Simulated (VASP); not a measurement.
## Relaxed cell of Te2Pd (Merenskyite): a test of cutoff and mesh

How far does the relaxed cell of Te2Pd (Merenskyite) depend on cutoff and k mesh? The starting structure is a measured crystal structure from the Crystallography Open Database.

Program: VASP 6.6.1. Level of theory: Kohn-Sham DFT with plane waves and PAW; PBEsol. Results are calculated unless marked as measured.

The database entry behind the starting cell has ideal inner coordinates that were not refined, so it need not match the best structure at ambient conditions.

## (1) The starting structure

It takes space group P-3m1 (No. 164, trigonal). Conventional cell: a = 4.037 Å, b = 4.037 Å, c = 5.126 Å, α = 90.00°, β = 90.00°, γ = 120.00°. Nearest to Te lie 3 Pd at 2.66 Å. Pd has 6 Te at 2.66 Å nearest. Farther neighbours and most contacts between anions are not listed.

## (2) Reference relaxation

File INCAR:

```
SYSTEM = Te2Pd
PREC = Accurate
ENCUT = 450
EDIFF = 1E-06
NELM = 100
ISMEAR = 1
SIGMA = 0.1
LREAL = .FALSE.
ALGO = Normal
GGA = PS
NBANDS = 17
LORBIT = 11
LWAVE = .FALSE.
LCHARG = .FALSE.
KPAR = 2
IBRION = 2
NSW = 50
ISIF = 3
EDIFFG = -0.01
```

File POSCAR:

```
Te2Pd
1.0
    4.0365000000      0.0000000000      0.0000000000
   -2.0182500000      3.4957115424      0.0000000000
    0.0000000000      0.0000000000      5.1262000000
Te Pd
2 1
Direct
    0.6666666667      0.3333333333      0.7500000000
    0.3333333333      0.6666666667      0.2500000000
    0.0000000000      0.0000000000      0.0000000000
```

File KPOINTS:

```
Automatic mesh
0
Gamma
8 8 6
0 0 0
```

PAW data sets: Te and Pd (PBE family, release 64).

Started as:

```console
$ mpirun -np 2 vasp_std
```

The program printed:

```text
[banner, memory and clock lines left out]
running    2 mpi-ranks, on    1 nodes
 distrk:  each k-point on    1 cores,    2 groups
 distr:  one band on    1 cores,    1 groups

 POSCAR found type information on POSCAR TePd
 POSCAR found :  2 types and       3 ions
|                                                                             |
|               ----> ADVICE to this user running VASP <----                  |
|                                                                             |
|     You enforced a specific xc type in the INCAR file but a different       |
|     [... a line on the potential file left out ...]
|     I HOPE YOU KNOW WHAT YOU ARE DOING!                                     |
|                                                                             |

 LDA part: xc-table for (Slater+PW92), standard interpolation
 POSCAR, INCAR and KPOINTS ok, starting setup
 FFT: planning ... GRIDC
 FFT: planning ... GRID_SOFT
 FFT: planning ... GRID
 WAVECAR not read
 entering main loop
       N       E                     dE             d eps       ncg     rms          rms(c)
DAV:   1     0.975670633679E+02    0.97567E+02   -0.84856E+03  1700   0.976E+02
DAV:   2    -0.105644689548E+02   -0.10813E+03   -0.10540E+03  2144   0.200E+02
DAV:   3    -0.143587002435E+02   -0.37942E+01   -0.37612E+01  1994   0.388E+01
DAV:   4    -0.144134157385E+02   -0.54715E-01   -0.54705E-01  2320   0.491E+00
DAV:   5    -0.144143230644E+02   -0.90733E-03   -0.90730E-03  2129   0.534E-01    0.127E+01
DAV:   6    -0.142163778823E+02    0.19795E+00   -0.21592E+00  1786   0.147E+01    0.802E+00
DAV:   7    -0.141052154165E+02    0.11116E+00   -0.74118E-01  1755   0.100E+01    0.392E+00
DAV:   8    -0.140640492151E+02    0.41166E-01   -0.12453E-01  1866   0.347E+00    0.860E-01
DAV:   9    -0.140633138800E+02    0.73534E-03   -0.63766E-03  2005   0.623E-01    0.488E-01
DAV:  10    -0.140631137530E+02    0.20013E-03   -0.11923E-03  1888   0.226E-01    0.770E-02
DAV:  11    -0.140630879521E+02    0.25801E-04   -0.19561E-04  1896   0.949E-02    0.268E-02
DAV:  12    -0.140630880030E+02   -0.50896E-07   -0.11528E-05  2116   0.226E-02    0.204E-02
DAV:  13    -0.140630883898E+02   -0.38683E-06   -0.20025E-06  1409   0.119E-02
   1 F= -.14063088E+02 E0= -.14062927E+02  d E =-.140631E+02
[... from here on, the cycles between the ionic steps are left out ...]
   2 F= -.14068377E+02 E0= -.14068102E+02  d E =-.528835E-02
   3 F= -.14091501E+02 E0= -.14091274E+02  d E =-.284127E-01
   4 F= -.14108019E+02 E0= -.14107657E+02  d E =-.165182E-01
   5 F= -.14123982E+02 E0= -.14123550E+02  d E =-.324812E-01
   6 F= -.14125276E+02 E0= -.14124927E+02  d E =-.337749E-01
   7 F= -.14125273E+02 E0= -.14124915E+02  d E =-.337719E-01
   8 F= -.14125754E+02 E0= -.14125443E+02  d E =-.480547E-03
   9 F= -.14125764E+02 E0= -.14125463E+02  d E =-.490863E-03
  10 F= -.14125986E+02 E0= -.14125732E+02  d E =-.221876E-03
  11 F= -.14125990E+02 E0= -.14125731E+02  d E =-.225786E-03
  12 F= -.14125990E+02 E0= -.14125731E+02  d E =-.226411E-03
 curvature:  -0.76 expect dE=-0.199E-04 dE for cont linesearch -0.274E-05
 ZBRENT: accuracy reached
 trial: gam=-0.11518 g(F)=  0.220E-04 g(S)=  0.432E-05 ort = 0.658E-04 (trialstep = 0.841E+00)
 search vector abs. value=  0.270E-04
 bond charge predicted
       N       E                     dE             d eps       ncg     rms          rms(c)
DAV:   1    -0.141260053746E+02   -0.14597E-04   -0.69831E-04  1774   0.166E-01    0.193E-02
DAV:   2    -0.141260038038E+02    0.15709E-05   -0.22830E-05  1832   0.367E-02    0.897E-03
DAV:   3    -0.141260029154E+02    0.88836E-06   -0.19842E-06  1570   0.142E-02
  13 F= -.14126003E+02 E0= -.14125745E+02  d E =-.126498E-04
 trial-energy change:   -0.000013  1 .order   -0.000013   -0.000016   -0.000011
 step:   2.6870(harm=  2.6870)  dis= 0.00189  next Energy=   -14.126015 (dE=-0.251E-04)
 reached required accuracy - stopping structural energy minimisation
```

Wall time 5.9 min (2 MPI ranks of AMD EPYC 7R43, shared host); peak memory 0.35 GiB.

The logs omit lines about the potential files and the build; timing stands in the text.

OUTCAR, selected parts (step 2):

```text
ion  position               nearest neighbor table
   1  0.667  0.333  0.750-   3 2.66   3 2.66   3 2.66   2 3.46   2 3.46   2 3.46   2 3.46   2 3.46
                             2 3.46
   2  0.333  0.667  0.250-   3 2.66   3 2.66   3 2.66   1 3.46   1 3.46   1 3.46   1 3.46   1 3.46
                             1 3.46
   3  0.000  0.000  0.000-   1 2.66   2 2.66   1 2.66   2 2.66   1 2.66   2 2.66

  LATTYP: Found a hexagonal cell.
 ALAT       =     4.0365000000
 C/A-ratio  =     1.2699616004

 Subroutine GETGRP returns: Found 12 space group operations
 (whereof 12 operations were pure point group operations)

The static configuration has the point symmetry D_3d.

 Found     50 irreducible k-points:

   k-points           NKPTS =     50   k-points in BZ     NKDIM =     50   number of bands    NBANDS=     17

   dimension x,y,z NGX =    28 NGY =   28 NGZ =   36
   dimension x,y,z NGXF=    56 NGYF=   56 NGZF=   72

   ENCUT  =  450.0 eV  33.07 Ry    5.75 a.u.   6.98  6.98  8.87*2*pi/ulx,y,z

   NELECT =      22.0000    total number of electrons

 k-points in reciprocal lattice and weights: Automatic mesh
   0.00000000  0.00000000  0.00000000       0.003
   0.12500000  0.00000000  0.00000000       0.016
   0.25000000  0.00000000  0.00000000       0.016
   0.37500000  0.00000000  0.00000000       0.016
   0.50000000  0.00000000  0.00000000       0.008
   0.12500000  0.12500000  0.00000000       0.016
   0.25000000  0.12500000  0.00000000       0.031
   0.37500000  0.12500000  0.00000000       0.031
   0.25000000  0.25000000  0.00000000       0.016
[...]
0.25000000  0.25000000  0.50000000       0.016
   0.37500000  0.25000000  0.50000000       0.016

 average (electrostatic) potential at core
       1 -86.3655       2 -86.3655       3 -72.7700

 E-fermi :   8.4133

 k-point     1 :       0.0000    0.0000    0.0000
  band No.  band energies     occupation
    ...
      6       4.9843      2.00000
      7       4.9843      2.00000
      8       6.0590      2.00000
      9       8.3262      2.01215
     10       8.3262      2.01215
     11       8.9879     -0.00000
     12       8.9879     -0.00000
     13      10.3589     -0.00000
     14      11.3154      0.00000
     15      13.5471      0.00000
    ...

 k-point     2 :       0.1250    0.0000    0.0000
  band No.  band energies     occupation
    ...
      6       4.8701      2.00000
      7       4.9277      2.00000
      8       5.9466      2.00000
      9       7.0772      2.00000
     10       7.5843      2.00000
     11       8.5754     -0.04424
     12       9.6523     -0.00000
     13      10.5594      0.00000
     14      12.1413      0.00000
     15      13.9577      0.00000
    ...

 k-point     3 :       0.2500    0.0000    0.0000
  band No.  band energies     occupation
    ...
      7       4.8224      2.00000
      8       5.4679      2.00000
      9       6.1886      2.00000
     10       6.6448      2.00000
     11       7.5605      2.00000
     12       9.9921     -0.00000
     13      10.3421     -0.00000
     14      12.5807      0.00000
     15      14.5675      0.00000
     16      15.2209      0.00000
    ...

  Total        0.0283676      0.0283676      0.0232257      0.0000000      0.0000000      0.0000000
  in kB        0.6362607      0.6362607      0.5209321      0.0000000      0.0000000      0.0000000
  external PRESSURE =       0.5978178 kB  Pullay stress =       0.0000000 kB

  energy-cutoff  :      450.00
  volume of cell :       71.43
      direct lattice vectors                 reciprocal lattice vectors
     4.041778562  0.000000000 -0.000000000     0.247415831  0.142845596  0.000000000
    -2.020889281  3.500282911  0.000000000    -0.000000000  0.285691193 -0.000000000
    -0.000000000  0.000000000  5.049194300     0.000000000 -0.000000000  0.198051400

 POSITION                                       TOTAL-FORCE (eV/Angst)
 -----------------------------------------------------------------------------------
      2.02089      1.16676      3.69786        -0.000000      0.000000      0.009491
     -0.00000      2.33352      1.35134         0.000000     -0.000000     -0.009491
      0.00000      0.00000      0.00000        -0.000000     -0.000000     -0.000000
 -----------------------------------------------------------------------------------
    total drift:                                0.000000     -0.000000     -0.000000

  FREE ENERGIE OF THE ION-ELECTRON SYSTEM (eV)
  ---------------------------------------------------
  free  energy   TOTEN  =       -14.1260029154 eV

  energy  without entropy=      -14.1252306093  energy(sigma->0) =      -14.12574548

 reached required accuracy - stopping structural energy minimisation

 total charge
# of ion       s       p       d       tot
------------------------------------------
    1        1.405   1.842   0.065   3.311
    2        1.405   1.842   0.065   3.311
    3        0.478   0.570   8.526   9.573
--------------------------------------------------
tot          3.287   4.254   8.655  16.196

[... 3 further parts left out ...]
```

Logs of long relaxations may skip ionic steps without a mark.

The run shows no gap at this level; if that holds and bands cross the Fermi level widely, this k-mesh is coarse for it. The PAW data sets were made with PBE, which is usual practice but a small mismatch for other functionals. The run keeps the 12 symmetry operations of its start, so it cannot find a distortion of lower symmetry.

The reference relaxation ends at 23.811 Å³ an atom. Pressures at 0.985 and 1.015 times this volume, from two more relaxations that aren't shown, give a bulk modulus of 67.0 GPa.

## (3) Relaxation with a cutoff of 250 eV

Against step 2 the input has ENCUT = 250.

Edit INCAR of step 2 so:

```diff
@@ -2,3 +2,3 @@
 PREC = Accurate
-ENCUT = 450
+ENCUT = 250
 EDIFF = 1E-06
```

POSCAR is that of step 2.

KPOINTS is that of step 2.

Started as:

```console
$ mpirun -np 2 vasp_std
```

The program printed:

```text
[banner, memory and clock lines left out]
running    2 mpi-ranks, on    1 nodes
[...]
[... a notice as in an earlier step ...]

 LDA part: xc-table for (Slater+PW92), standard interpolation
 POSCAR, INCAR and KPOINTS ok, starting setup
[...]
entering main loop
       N       E                     dE             d eps       ncg     rms          rms(c)
DAV:   1     0.603174738714E+02    0.60317E+02   -0.60281E+03  1780   0.591E+02
DAV:   2    -0.122851114290E+02   -0.72603E+02   -0.70751E+02  2184   0.152E+02
DAV:   3    -0.143866892139E+02   -0.21016E+01   -0.20944E+01  2004   0.270E+01
DAV:   4    -0.144138000768E+02   -0.27111E-01   -0.27108E-01  2192   0.316E+00
[...]
DAV:  11    -0.140640206849E+02    0.25960E-04   -0.19230E-04  1942   0.966E-02    0.262E-02
DAV:  12    -0.140640210936E+02   -0.40879E-06   -0.11158E-05  2102   0.211E-02    0.206E-02
DAV:  13    -0.140640216844E+02   -0.59077E-06   -0.20684E-06  1404   0.123E-02
   1 F= -.14064022E+02 E0= -.14063864E+02  d E =-.140640E+02
[... from here on, the cycles between the ionic steps are left out ...]
   2 F= -.14078562E+02 E0= -.14078248E+02  d E =-.145404E-01
   3 F= -.14088387E+02 E0= -.14088121E+02  d E =-.243658E-01
   4 F= -.14117722E+02 E0= -.14117387E+02  d E =-.293348E-01
   5 F= -.14132241E+02 E0= -.14131867E+02  d E =-.438533E-01
   6 F= -.14132542E+02 E0= -.14132200E+02  d E =-.441546E-01
   7 F= -.14132668E+02 E0= -.14132345E+02  d E =-.126269E-03
   8 F= -.14132676E+02 E0= -.14132359E+02  d E =-.133648E-03
   9 F= -.14132688E+02 E0= -.14132397E+02  d E =-.125159E-04
  10 F= -.14132714E+02 E0= -.14132410E+02  d E =-.383776E-04
[...]
reached required accuracy - stopping structural energy minimisation
```

It took 2.8 min on 2 MPI ranks; peak memory 0.26 GiB.

From OUTCAR (step 3):

```text
  Total        0.0044565      0.0044565      0.0020752      0.0000000     -0.0000000     -0.0000000
  in kB        0.1007642      0.1007642      0.0469208      0.0000000     -0.0000000     -0.0000000
  external PRESSURE =       0.0828164 kB  Pullay stress =       0.0000000 kB

 POSITION                                       TOTAL-FORCE (eV/Angst)
 -----------------------------------------------------------------------------------
      2.01578      1.16381      3.68080         0.000000     -0.000000      0.006040
     -0.00000      2.32762      1.35334        -0.000000      0.000000     -0.006040
      0.00000      0.00000      0.00000         0.000000      0.000000      0.000000
 -----------------------------------------------------------------------------------
    total drift:                                0.000000      0.000000     -0.000000

  FREE ENERGIE OF THE ION-ELECTRON SYSTEM (eV)
  ---------------------------------------------------
  free  energy   TOTEN  =       -14.1327141547 eV

  energy  without entropy=      -14.1318025405  energy(sigma->0) =      -14.13241028

[... 2 parts as in an earlier step ...]

[... 2 further parts left out ...]
[key lines of the parts left out:]
E-fermi :   8.5269
```

With a cutoff of 250 eV the cell ends at 23.620 Å³ an atom, -0.80 % from the reference; the bulk modulus is 72.8 GPa against 67.0 GPa.

## (4) Relaxation with a 4×4×3 mesh

Against step 2 the input has a 4×4×3 mesh.

Edit INCAR of step 3 so:

```diff
@@ -2,3 +2,3 @@
 PREC = Accurate
-ENCUT = 250
+ENCUT = 450
 EDIFF = 1E-06
```

POSCAR is that of step 3.

File KPOINTS:

```
Automatic mesh
0
Gamma
4 4 3
0 0 0
```

Started as:

```console
$ mpirun -np 2 vasp_std
```

The program printed:

```text
[... set-up lines as in an earlier step ...]
 entering main loop
       N       E                     dE             d eps       ncg     rms          rms(c)
DAV:   1     0.988452271756E+02    0.98845E+02   -0.82901E+03   306   0.965E+02
DAV:   2    -0.103835203280E+02   -0.10923E+03   -0.10525E+03   385   0.199E+02
DAV:   3    -0.144227829705E+02   -0.40393E+01   -0.40008E+01   351   0.392E+01
DAV:   4    -0.144773331557E+02   -0.54550E-01   -0.54535E-01   408   0.493E+00
[...]
DAV:  11    -0.141142229281E+02    0.91729E-05   -0.21018E-04   340   0.860E-02    0.345E-02
DAV:  12    -0.141142212225E+02    0.17056E-05   -0.10323E-05   406   0.222E-02    0.201E-02
DAV:  13    -0.141142217841E+02   -0.56156E-06   -0.19991E-06   272   0.963E-03
   1 F= -.14114222E+02 E0= -.14113373E+02  d E =-.141142E+02
[... from here on, the cycles between the ionic steps are left out ...]
   2 F= -.14104047E+02 E0= -.14103841E+02  d E =0.101751E-01
   3 F= -.14133304E+02 E0= -.14132771E+02  d E =-.190821E-01
   4 F= -.14133301E+02 E0= -.14132762E+02  d E =-.190794E-01
   5 F= -.14135216E+02 E0= -.14134653E+02  d E =-.191512E-02
   6 F= -.14137568E+02 E0= -.14136837E+02  d E =-.426725E-02
   7 F= -.14137576E+02 E0= -.14136857E+02  d E =-.427478E-02
   8 F= -.14137576E+02 E0= -.14136864E+02  d E =-.427471E-02
   9 F= -.14137466E+02 E0= -.14136799E+02  d E =0.110185E-03
  10 F= -.14137600E+02 E0= -.14136904E+02  d E =-.237353E-04
[...]
reached required accuracy - stopping structural energy minimisation
```

The job ended after 71 s (2 MPI ranks; peak memory 0.29 GiB; 2.3 min of CPU time).

OUTCAR, selected parts (step 4):

```text
  Total       -0.0031293     -0.0031293     -0.0275040      0.0000000      0.0000000     -0.0000000
  in kB       -0.0684854     -0.0684854     -0.6019349      0.0000000      0.0000000     -0.0000000
  external PRESSURE =      -0.2463019 kB  Pullay stress =       0.0000000 kB

 POSITION                                       TOTAL-FORCE (eV/Angst)
 -----------------------------------------------------------------------------------
      2.03740      1.17630      3.78764        -0.000000     -0.000000      0.000970
     -0.00000      2.35259      1.30347         0.000000      0.000000     -0.000970
      0.00000      0.00000     -0.00000         0.000000      0.000000     -0.000000
 -----------------------------------------------------------------------------------
    total drift:                                0.000000     -0.000000      0.000000

  FREE ENERGIE OF THE ION-ELECTRON SYSTEM (eV)
  ---------------------------------------------------
  free  energy   TOTEN  =       -14.1375996468 eV

  energy  without entropy=      -14.1355140149  energy(sigma->0) =      -14.13690444

[... 1 part as in an earlier step ...]

[... 3 further parts left out ...]
[key lines of the parts left out:]
E-fermi :   8.0870
```

With a 4×4×3 mesh the cell ends at 24.403 Å³ an atom, +2.48 % from the reference; the bulk modulus is 62.0 GPa against 67.0 GPa.

## (5) Relaxation with a cutoff of 430 eV

Against step 2 the input has ENCUT = 430.

Edit INCAR of step 4 so:

```diff
@@ -2,3 +2,3 @@
 PREC = Accurate
-ENCUT = 450
+ENCUT = 430
 EDIFF = 1E-06
```

POSCAR is that of step 4.

File KPOINTS:

```
Automatic mesh
0
Gamma
8 8 6
0 0 0
```

Started as:

```console
$ mpirun -np 2 vasp_std
```

The program printed:

```text
[... set-up lines as in an earlier step ...]
 entering main loop
       N       E                     dE             d eps       ncg     rms          rms(c)
DAV:   1     0.956078840123E+02    0.95608E+02   -0.82092E+03  1700   0.938E+02
DAV:   2    -0.105355491449E+02   -0.10614E+03   -0.10315E+03  2096   0.196E+02
DAV:   3    -0.143627360187E+02   -0.38272E+01   -0.38031E+01  2048   0.386E+01
DAV:   4    -0.144133043657E+02   -0.50568E-01   -0.50561E-01  2345   0.467E+00
[...]
DAV:  11    -0.140630333577E+02    0.25708E-04   -0.19646E-04  1942   0.957E-02    0.275E-02
DAV:  12    -0.140630334417E+02   -0.84003E-07   -0.11464E-05  2102   0.224E-02    0.209E-02
DAV:  13    -0.140630338509E+02   -0.40918E-06   -0.20602E-06  1412   0.120E-02
   1 F= -.14063034E+02 E0= -.14062873E+02  d E =-.140630E+02
[... from here on, the cycles between the ionic steps are left out ...]
   2 F= -.14068469E+02 E0= -.14068193E+02  d E =-.543479E-02
   3 F= -.14091215E+02 E0= -.14090987E+02  d E =-.281811E-01
   4 F= -.14108032E+02 E0= -.14107668E+02  d E =-.168166E-01
   5 F= -.14124049E+02 E0= -.14123618E+02  d E =-.328343E-01
   6 F= -.14125356E+02 E0= -.14125008E+02  d E =-.341415E-01
   7 F= -.14125353E+02 E0= -.14124995E+02  d E =-.341380E-01
   8 F= -.14125821E+02 E0= -.14125509E+02  d E =-.468226E-03
   9 F= -.14125831E+02 E0= -.14125528E+02  d E =-.477557E-03
  10 F= -.14126045E+02 E0= -.14125790E+02  d E =-.214963E-03
  11 F= -.14126050E+02 E0= -.14125789E+02  d E =-.219651E-03
  12 F= -.14126051E+02 E0= -.14125789E+02  d E =-.220257E-03
  13 F= -.14126064E+02 E0= -.14125804E+02  d E =-.128255E-04
 trial-energy change:   -0.000013  1 .order   -0.000013   -0.000016   -0.000011
 step:   2.8619(harm=  2.8619)  dis= 0.00200  next Energy=   -14.126077 (dE=-0.265E-04)
 reached required accuracy - stopping structural energy minimisation
```

Wall time 6.1 min (2 MPI ranks); peak memory 0.35 GiB; 12 min of CPU time.

(Part 1 of 2 ends here.)

[Lines on the potential files, build, host, timing and source positions are cut from VASP's logs without a mark.]

[Logs are printed without paths, hosts, clocks, repeated set-up lines and the standing remarks that a program may print on its own settings, such as how far it seeks lower states.]

[Hosts, paths, dates, database ids (printed as entryN), source tags and the programs' standing remarks are cut or masked in the printed files.]
